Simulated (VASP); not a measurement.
# CsCdCl3 (R-3m) in VASP: notebook, part 2 of 2

VASP 6.6.1.

## Step 3: Single point, r2SCAN

Contents of POSCAR:

```
CsCdCl3
1.0
    5.2196131735      0.3262258233      0.3262258233
    0.3262258233      5.2196131735      0.3262258233
    0.3262258233      0.3262258233      5.2196131735
Cs Cd Cl
1 1 3
Direct
    0.0000000000      0.0000000000      0.0000000000
    0.5000000000      0.5000000000      0.5000000000
    0.0000000000      0.5000000000      0.5000000000
    0.5000000000      0.0000000000      0.5000000000
    0.5000000000      0.5000000000      0.0000000000
```

Contents of INCAR.step1:

```
  PREC = Accurate
  ENCUT = 520
  ISMEAR = 0
  SIGMA = 0.05
  LREAL = F
  LASPH = T
  NELM = 100
  NBANDS = 29
  GGA = PE
  ALGO = Normal
  EDIFF = 1E-4
  LWAVE = T
  LCHARG = F
```

Contents of INCAR.step2:

```
  PREC = Accurate
  ENCUT = 520
  EDIFF = 1E-7
  ISMEAR = 0
  SIGMA = 0.05
  LREAL = F
  LASPH = T
  NELM = 100
  ALGO = Normal
  ISIF = 2
  LWAVE = F
  LCHARG = T
  METAGGA = R2SCAN
  LMIXTAU = T
  LELF = T
  LVHAR = T
  NBANDS = 29
  ISTART = 1
```

Contents of KPOINTS:

```
Automatic mesh
0
Gamma
  6 6 6
```

Potentials or basis: VASP PAW PBE potentials, release 64 (Cs_sv, Cd, Cl).

Launch:

```bash
$ cat potpaw_PBE.64/Cs_sv/POTCAR potpaw_PBE.64/Cd/POTCAR potpaw_PBE.64/Cl/POTCAR > POTCAR
$ cp INCAR.step1 INCAR
$ mpirun -np 1 vasp_std > vasp.out
$ cp INCAR.step2 INCAR
$ mpirun -np 1 vasp_std > vasp.out
```

OUTCAR:

```text
PREC = Accurate
   ENCUT = 520
   EDIFF = 1E-7
   ISMEAR = 0
   LREAL = F
   LASPH = T
   NELM = 100
   ISIF = 2
   METAGGA = R2SCAN
   ISTART = 1

 ion  position               nearest neighbor table
   1  0.000  0.000  0.000-
   2  0.500  0.500  0.500-   3 2.62   4 2.62   5 2.62   5 2.62   4 2.62   3 2.62
   3  0.000  0.500  0.500-   2 2.62   2 2.62
   4  0.500  0.000  0.500-   2 2.62   2 2.62
   5  0.500  0.500  0.000-   2 2.62   2 2.62

  LATTYP: Found a trigonal (rhomboedric) cell.
 ALAT       =     5.2399626198
 COS(alpha) =     0.1279069767

  Lattice vectors:

 A1 = (   5.2196131735,   0.3262258233,   0.3262258233)
 A2 = (   0.3262258233,   5.2196131735,   0.3262258233)
 A3 = (   0.3262258233,   0.3262258233,   5.2196131735)

Analysis of symmetry for initial positions (statically):
=====================================================================
 Subroutine PRICEL returns:
 Original cell was already a primitive cell.

 Routine SETGRP: Setting up the symmetry group for a
 trigonal (rhombohedral) supercell.

 Subroutine GETGRP returns: Found 12 space group operations
 (whereof 12 operations were pure point group operations)
 out of a pool of 12 trial point group operations.

The static configuration has the point symmetry D_3d.

Analysis of symmetry for dynamics (positions and initial velocities):
=====================================================================
 Subroutine PRICEL returns:
 Original cell was already a primitive cell.

 Routine SETGRP: Setting up the symmetry group for a
 trigonal (rhombohedral) supercell.

 Subroutine GETGRP returns: Found 12 space group operations
 (whereof 12 operations were pure point group operations)
 out of a pool of 12 trial point group operations.

The dynamic configuration has the point symmetry D_3d.

[... 114 lines left out ...]
   PSTRESS=    0.0 pullay stress
   NELECT =      42.0000    total number of electrons
   NUPDOWN=      -1.0000    fix difference up-down
   EMIN   =  10.00;   EMAX   =-10.00  energy-range for DOS
   EFERMI =   0.00;   METHOD = LEGACY
   ISMEAR =     0;   SIGMA  =   0.05  broadening in eV -4-tet -1-fermi 0-gaus
   EFERMI_NEDOS =   21; number of points for ismear=-14 and -15
   IALGO  =     38    algorithm
   IMIX   =      4    mixing-type and parameters
     AMIX     =   0.40;   BMIX     =  1.00
     AMIX_MAG =   1.60;   BMIX_MAG =  1.00
  volume/ion in A,a.u.               =      28.12       189.77
  Fermi-wavevector in a.u.,A,eV,Ry     =   1.094346  2.068014 16.294239  1.197593
  Thomas-Fermi vector in A             =   2.230649
   LORBIT       =      0    0 simple, 1 ext, 2 COOP (PROOUT), +10 PAW based schemes
   METAGGA = R2SCAN    functional components
   LHFCALC =     F    Hartree Fock is set to
   AEXX    =    0.0000 exact exchange contribution
   IVDW    =     0    specifies the selected vdW correction
   LEPSILON=     F    determine dielectric tensor
   LRPA    =     F    only Hartree local field effects (RPA)
 non-spin polarized calculation
 Gauss-broadening in eV      SIGMA  =   0.05
  energy-cutoff  :      520.00
  volume of cell :      140.61
 maximum number of plane-waves:      3810
   NGX = 19   NGY = 19   NGZ = 19

 number of electron      41.9999998 magnetization

 Free energy of the ion-electron system (eV)
  ---------------------------------------------------
  ext. energy  EPLUGINS =         0.00000000
  ---------------------------------------------------
  free energy    TOTEN  =       -71.74982942 eV

  energy without entropy =      -71.74982942  energy(sigma->0) =      -71.74982942

 E-fermi :   0.1777     XC(G=0):  -9.1644

 val. band max:       -0.0959970700   @ k =   0.5000   0.5000   0.5000
 cond. band min:       2.0093048387   @ k =   0.0000   0.0000   0.0000
 fundamental gap:      2.1053019087
 Fermi energy:         0.1776693127

 k-point     1 :       0.0000    0.0000    0.0000
  band No.  band energies     occupation
      1     -19.7334      2.00000
      2     -14.4746      2.00000
      3     -13.8916      2.00000
      4     -13.8916      2.00000
      5      -7.0448      2.00000
      6      -7.0448      2.00000
[... 757 lines left out ...]
     28       9.4022      0.00000
     29       9.8170      0.00000

 [... further k-points ...]
[... 5 lines left out ...]
  --------------------------------------------------------------------------------------
  -------------------------------------------------------------------------------------
  Total        1.5685592      1.5685592      1.5685592     -1.8645180     -1.8645180     -1.8645180
  in kB       17.8731654     17.8731654     17.8731654    -21.2455080    -21.2455080    -21.2455080
  external PRESSURE =      17.8731654 kB  Pullay stress =       0.0000000 kB

 VOLUME and BASIS-vectors are now :
 -----------------------------------------------------------------------------
  energy-cutoff  :      520.00
  volume of cell :      140.61
      direct lattice vectors                 reciprocal lattice vectors
     5.219613173  0.326225823  0.326225823     0.193004227 -0.011353190 -0.011353190
     0.326225823  5.219613173  0.326225823    -0.011353190  0.193004227 -0.011353190
     0.326225823  0.326225823  5.219613173    -0.011353190 -0.011353190  0.193004227

 POSITION                                       TOTAL-FORCE (eV/Angst)
 -----------------------------------------------------------------------------------
      0.00000      0.00000      0.00000         0.000000     -0.000000     -0.000000
      2.93603      2.93603      2.93603        -0.000000      0.000000      0.000000
      0.32623      2.77292      2.77292         0.000000      0.000000      0.000000
      2.77292      0.32623      2.77292        -0.000000     -0.000000     -0.000000
      2.77292      2.77292      0.32623         0.000000     -0.000000      0.000000
 -----------------------------------------------------------------------------------
    total drift:                               -0.000000      0.000000     -0.000000

  FREE ENERGIE OF THE ION-ELECTRON SYSTEM (eV)
  ---------------------------------------------------
  free  energy   TOTEN  =       -71.7498294162 eV

  energy  without entropy=      -71.7498294162  energy(sigma->0) =      -71.74982942
```

OUTCAR.step1:

```text
PREC = Accurate
   ENCUT = 520
   ISMEAR = 0
   LREAL = F
[... 1001 lines left out ...]
      2.93603      2.93603      2.93603        -0.000000     -0.000000      0.000000
      0.32623      2.77292      2.77292         0.000000     -0.000000     -0.000000
      2.77292      0.32623      2.77292         0.000000      0.000000      0.000000
      2.77292      2.77292      0.32623        -0.000000      0.000000      0.000000
 -----------------------------------------------------------------------------------
    total drift:                               -0.000000      0.000000     -0.000000

  FREE ENERGIE OF THE ION-ELECTRON SYSTEM (eV)
  ---------------------------------------------------
  free  energy   TOTEN  =       -14.1249717058 eV

  energy  without entropy=      -14.1249717058  energy(sigma->0) =      -14.12497171
```

OSZICAR.step1:

```text
N       E                     dE             d eps       ncg     rms          rms(c)
DAV:   1     0.302778036393E+03    0.30278E+03   -0.19589E+04  1856   0.129E+03
DAV:   2     0.836162873779E+01   -0.29442E+03   -0.28508E+03  2305   0.276E+02
DAV:   3    -0.149888924211E+02   -0.23351E+02   -0.23265E+02  2217   0.805E+01
DAV:   4    -0.152855453043E+02   -0.29665E+00   -0.29642E+00  2300   0.101E+01
DAV:   5    -0.152896615473E+02   -0.41162E-02   -0.41160E-02  2291   0.121E+00    0.816E+00
DAV:   6    -0.142476420754E+02    0.10420E+01   -0.18752E+00  2347   0.145E+01    0.689E+00
DAV:   7    -0.141256675347E+02    0.12197E+00   -0.68977E-01  2282   0.629E+00    0.388E+00
DAV:   8    -0.141285693320E+02   -0.29018E-02   -0.21084E-01  2306   0.389E+00    0.111E+00
DAV:   9    -0.141243883926E+02    0.41809E-02   -0.31440E-02  2128   0.187E+00    0.303E-01
DAV:  10    -0.141248772152E+02   -0.48882E-03   -0.37687E-03  2246   0.429E-01    0.636E-02
DAV:  11    -0.141249717058E+02   -0.94491E-04   -0.19572E-04  2021   0.111E-01
   1 F= -.14124972E+02 E0= -.14124972E+02  d E =-.720119E-17
```

Wall time 5.4 min (1 thread of Intel Xeon Platinum 8488C (Sapphire Rapids), shared host); peak memory 0.33 GiB.

What came out:

| Item | Value |
| --- | --- |
| Free energy | -71.7498 eV |
| Pressure | 1.8 GPa |
| Band gap on the k mesh | 2.11 eV (least direct gap 2.46 eV) |

Caveat: the PAW data sets were made with another functional, which shifts forces and pressure a little; spin-orbit coupling is left out, which moves the levels of the heavy elements. A k mesh can miss the band edges.

## Step 4: Single point, r2SCAN

POSCAR, as its differences from that of step 3:

```diff
@@ -2,5 +2,5 @@
 1.0
-    5.2196131735      0.3262258233      0.3262258233
-    0.3262258233      5.2196131735      0.3262258233
-    0.3262258233      0.3262258233      5.2196131735
+    5.3736268568      1.0166321081      1.0166321081
+    1.0166321081      5.3736268568      1.0166321081
+    1.0166321081      1.0166321081      5.3736268568
 Cs Cd Cl
```

Contents of INCAR.step1:

```
SYSTEM = CsCdCl3
PREC = Accurate ; ENCUT = 520
ISMEAR = 0 ; SIGMA = 0.05
LREAL = .FALSE. ; LASPH = .TRUE.
NELM = 60 ; NBANDS = 29
GGA = PE ; ALGO = Normal
EDIFF = 1E-4 ; LWAVE = .TRUE.
LCHARG = .FALSE.
```

Contents of INCAR.step2:

```
SYSTEM = CsCdCl3
PREC = Accurate ; ENCUT = 520
EDIFF = 1E-6 ; ISMEAR = 0
SIGMA = 0.05 ; LREAL = .FALSE.
LASPH = .TRUE. ; NELM = 60
ALGO = Normal ; ISIF = 2
LWAVE = .FALSE. ; LCHARG = .FALSE.
METAGGA = R2SCAN ; LMIXTAU = .TRUE.
NBANDS = 29 ; ISTART = 1
```

Contents of KPOINTS:

```
Automatic mesh
0
G
  6 6 6
  0 0 0
```

Potentials or basis: VASP PAW PBE potentials, release 64 (Cs_sv, Cd, Cl).

Launch:

```bash
$ cat potpaw_PBE.64/Cs_sv/POTCAR potpaw_PBE.64/Cd/POTCAR potpaw_PBE.64/Cl/POTCAR > POTCAR
$ cp INCAR.step1 INCAR
$ mpirun -np 1 vasp_std > vasp.out
$ cp INCAR.step2 INCAR
$ mpirun -np 1 vasp_std > vasp.out
```

OUTCAR:

```text
SYSTEM = CsCdCl3
   PREC = Accurate
   ENCUT = 520
   EDIFF = 1E-6
   ISMEAR = 0
   LREAL = .FALSE.
   LASPH = .TRUE.
   NELM = 60
   ISIF = 2
   METAGGA = R2SCAN
   ISTART = 1

 ion  position               nearest neighbor table
   1  0.000  0.000  0.000-
   2  0.500  0.500  0.500-   3 2.78   4 2.78   5 2.78   5 2.78   4 2.78   3 2.78
   3  0.000  0.500  0.500-   2 2.78   2 2.78
   4  0.500  0.000  0.500-   2 2.78   2 2.78
   5  0.500  0.500  0.000-   2 2.78   2 2.78

  LATTYP: Found a trigonal (rhomboedric) cell.
[... 972 lines left out ...]
  -------------------------------------------------------------------------------------
  Total        5.6911281      5.6911281      5.6911281     -7.4659448     -7.4659448     -7.4659448
  in kB       64.8483477     64.8483477     64.8483477    -85.0717421    -85.0717421    -85.0717421
  external PRESSURE =      64.8483477 kB  Pullay stress =       0.0000000 kB

 VOLUME and BASIS-vectors are now :
 -----------------------------------------------------------------------------
  energy-cutoff  :      520.00
  volume of cell :      140.61
      direct lattice vectors                 reciprocal lattice vectors
     5.373626857  1.016632108  1.016632108     0.198013803 -0.031502196 -0.031502196
     1.016632108  5.373626857  1.016632108    -0.031502196  0.198013803 -0.031502196
     1.016632108  1.016632108  5.373626857    -0.031502196 -0.031502196  0.198013803

 POSITION                                       TOTAL-FORCE (eV/Angst)
 -----------------------------------------------------------------------------------
      0.00000      0.00000      0.00000        -0.000000     -0.000000     -0.000000
      3.70345      3.70345      3.70345         0.000000      0.000000     -0.000000
      1.01663      3.19513      3.19513        -0.000000     -0.000000      0.000000
      3.19513      1.01663      3.19513        -0.000000     -0.000000     -0.000000
      3.19513      3.19513      1.01663         0.000000     -0.000000     -0.000000
 -----------------------------------------------------------------------------------
    total drift:                                0.000000     -0.000000     -0.000000

  FREE ENERGIE OF THE ION-ELECTRON SYSTEM (eV)
  ---------------------------------------------------
  free  energy   TOTEN  =       -68.6894181747 eV

  energy  without entropy=      -68.6888923932  energy(sigma->0) =      -68.68915528
```

OUTCAR.step1:

```text
SYSTEM = CsCdCl3
   PREC = Accurate
   ENCUT = 520
   ISMEAR = 0
   LREAL = .FALSE.
   LASPH = .TRUE.
   NELM = 60
[... 1001 lines left out ...]
      1.01663      3.19513      3.19513         0.000000      0.000000      0.000000
      3.19513      1.01663      3.19513        -0.000000     -0.000000      0.000000
      3.19513      3.19513      1.01663         0.000000     -0.000000      0.000000
 -----------------------------------------------------------------------------------
    total drift:                                0.000000     -0.000000     -0.000000

  FREE ENERGIE OF THE ION-ELECTRON SYSTEM (eV)
  ---------------------------------------------------
  free  energy   TOTEN  =       -11.3765748583 eV

  energy  without entropy=      -11.3743412930  energy(sigma->0) =      -11.37545808
```

OSZICAR.step1:

```text
N       E                     dE             d eps       ncg     rms          rms(c)
DAV:   1     0.304994074806E+03    0.30499E+03   -0.19606E+04  1856   0.129E+03
DAV:   2     0.117498290041E+02   -0.29324E+03   -0.28246E+03  2351   0.275E+02
DAV:   3    -0.131617106817E+02   -0.24912E+02   -0.24687E+02  2149   0.822E+01
DAV:   4    -0.135184009856E+02   -0.35669E+00   -0.35629E+00  2220   0.107E+01
DAV:   5    -0.135249931917E+02   -0.65922E-02   -0.65914E-02  2240   0.145E+00    0.779E+00
DAV:   6    -0.116423216575E+02    0.18827E+01   -0.28920E+00  2403   0.167E+01    0.623E+00
DAV:   7    -0.113822596373E+02    0.26006E+00   -0.12124E+00  2186   0.715E+00    0.353E+00
DAV:   8    -0.113876700019E+02   -0.54104E-02   -0.34643E-01  2177   0.466E+00    0.110E+00
DAV:   9    -0.113740513384E+02    0.13619E-01   -0.74351E-02  2187   0.214E+00    0.366E-01
DAV:  10    -0.113763118347E+02   -0.22605E-02   -0.69871E-03  2044   0.466E-01    0.167E-01
DAV:  11    -0.113764306703E+02   -0.11884E-03   -0.31015E-03  2058   0.404E-01    0.584E-02
DAV:  12    -0.113765538976E+02   -0.12323E-03   -0.37029E-04  1811   0.115E-01    0.193E-02
DAV:  13    -0.113765748583E+02   -0.20961E-04   -0.31444E-05  1513   0.381E-02
   1 F= -.11376575E+02 E0= -.11375458E+02  d E =-.223357E-02
```

Run time: 7.3 min. Hardware: 1 thread of Intel Xeon Platinum 8488C (Sapphire Rapids), shared host; peak memory 0.36 GiB.

What came out:

```yaml
Free_energy: -68.6894 eV
Pressure: 6.5 GPa
Band_gap_on_the_k_mesh: zero (bands 21 and 22 overlap by 0.07 eV)
```

Caveat: the cell stands under pressure; semilocal functionals underestimate gaps, and a narrow one can read as zero; the PAW data sets were made with another functional, which shifts forces and pressure a little; spin-orbit coupling is left out, which moves the levels of the heavy elements.

## Step 5: The runs side by side

```csv
cell,gap on the mesh (eV),pressure (GPa)
"a = 5.229 Å, angles 95.9°, 5 atoms",2.22,1.6
"a = 5.240 Å, angles 82.7°, 5 atoms",2.11,1.8
"a = 5.563 Å, angles 67.3°, 5 atoms",none,6.5
```

Alike in all rows: task single point; level r2SCAN; potentials or basis VASP PAW PBE potentials, release 64 (Cs_sv, Cd, Cl); no spin polarisation; k mesh 6 × 6 × 6; cutoff (eV) 520; smearing gaussian 0.05 eV.

Caveats: the PAW data sets were made with another functional, which shifts forces and pressure a little; spin-orbit coupling is left out, which moves the levels of the heavy elements; the cell stands under pressure (at least some runs); semilocal functionals underestimate gaps, and a narrow one can read as zero (at least some runs).

Total energies depend on the potentials used, so only differences within one code and one set of settings carry meaning.

The gap in the log of VASP goes by the Fermi energy; the results here count the filled bands.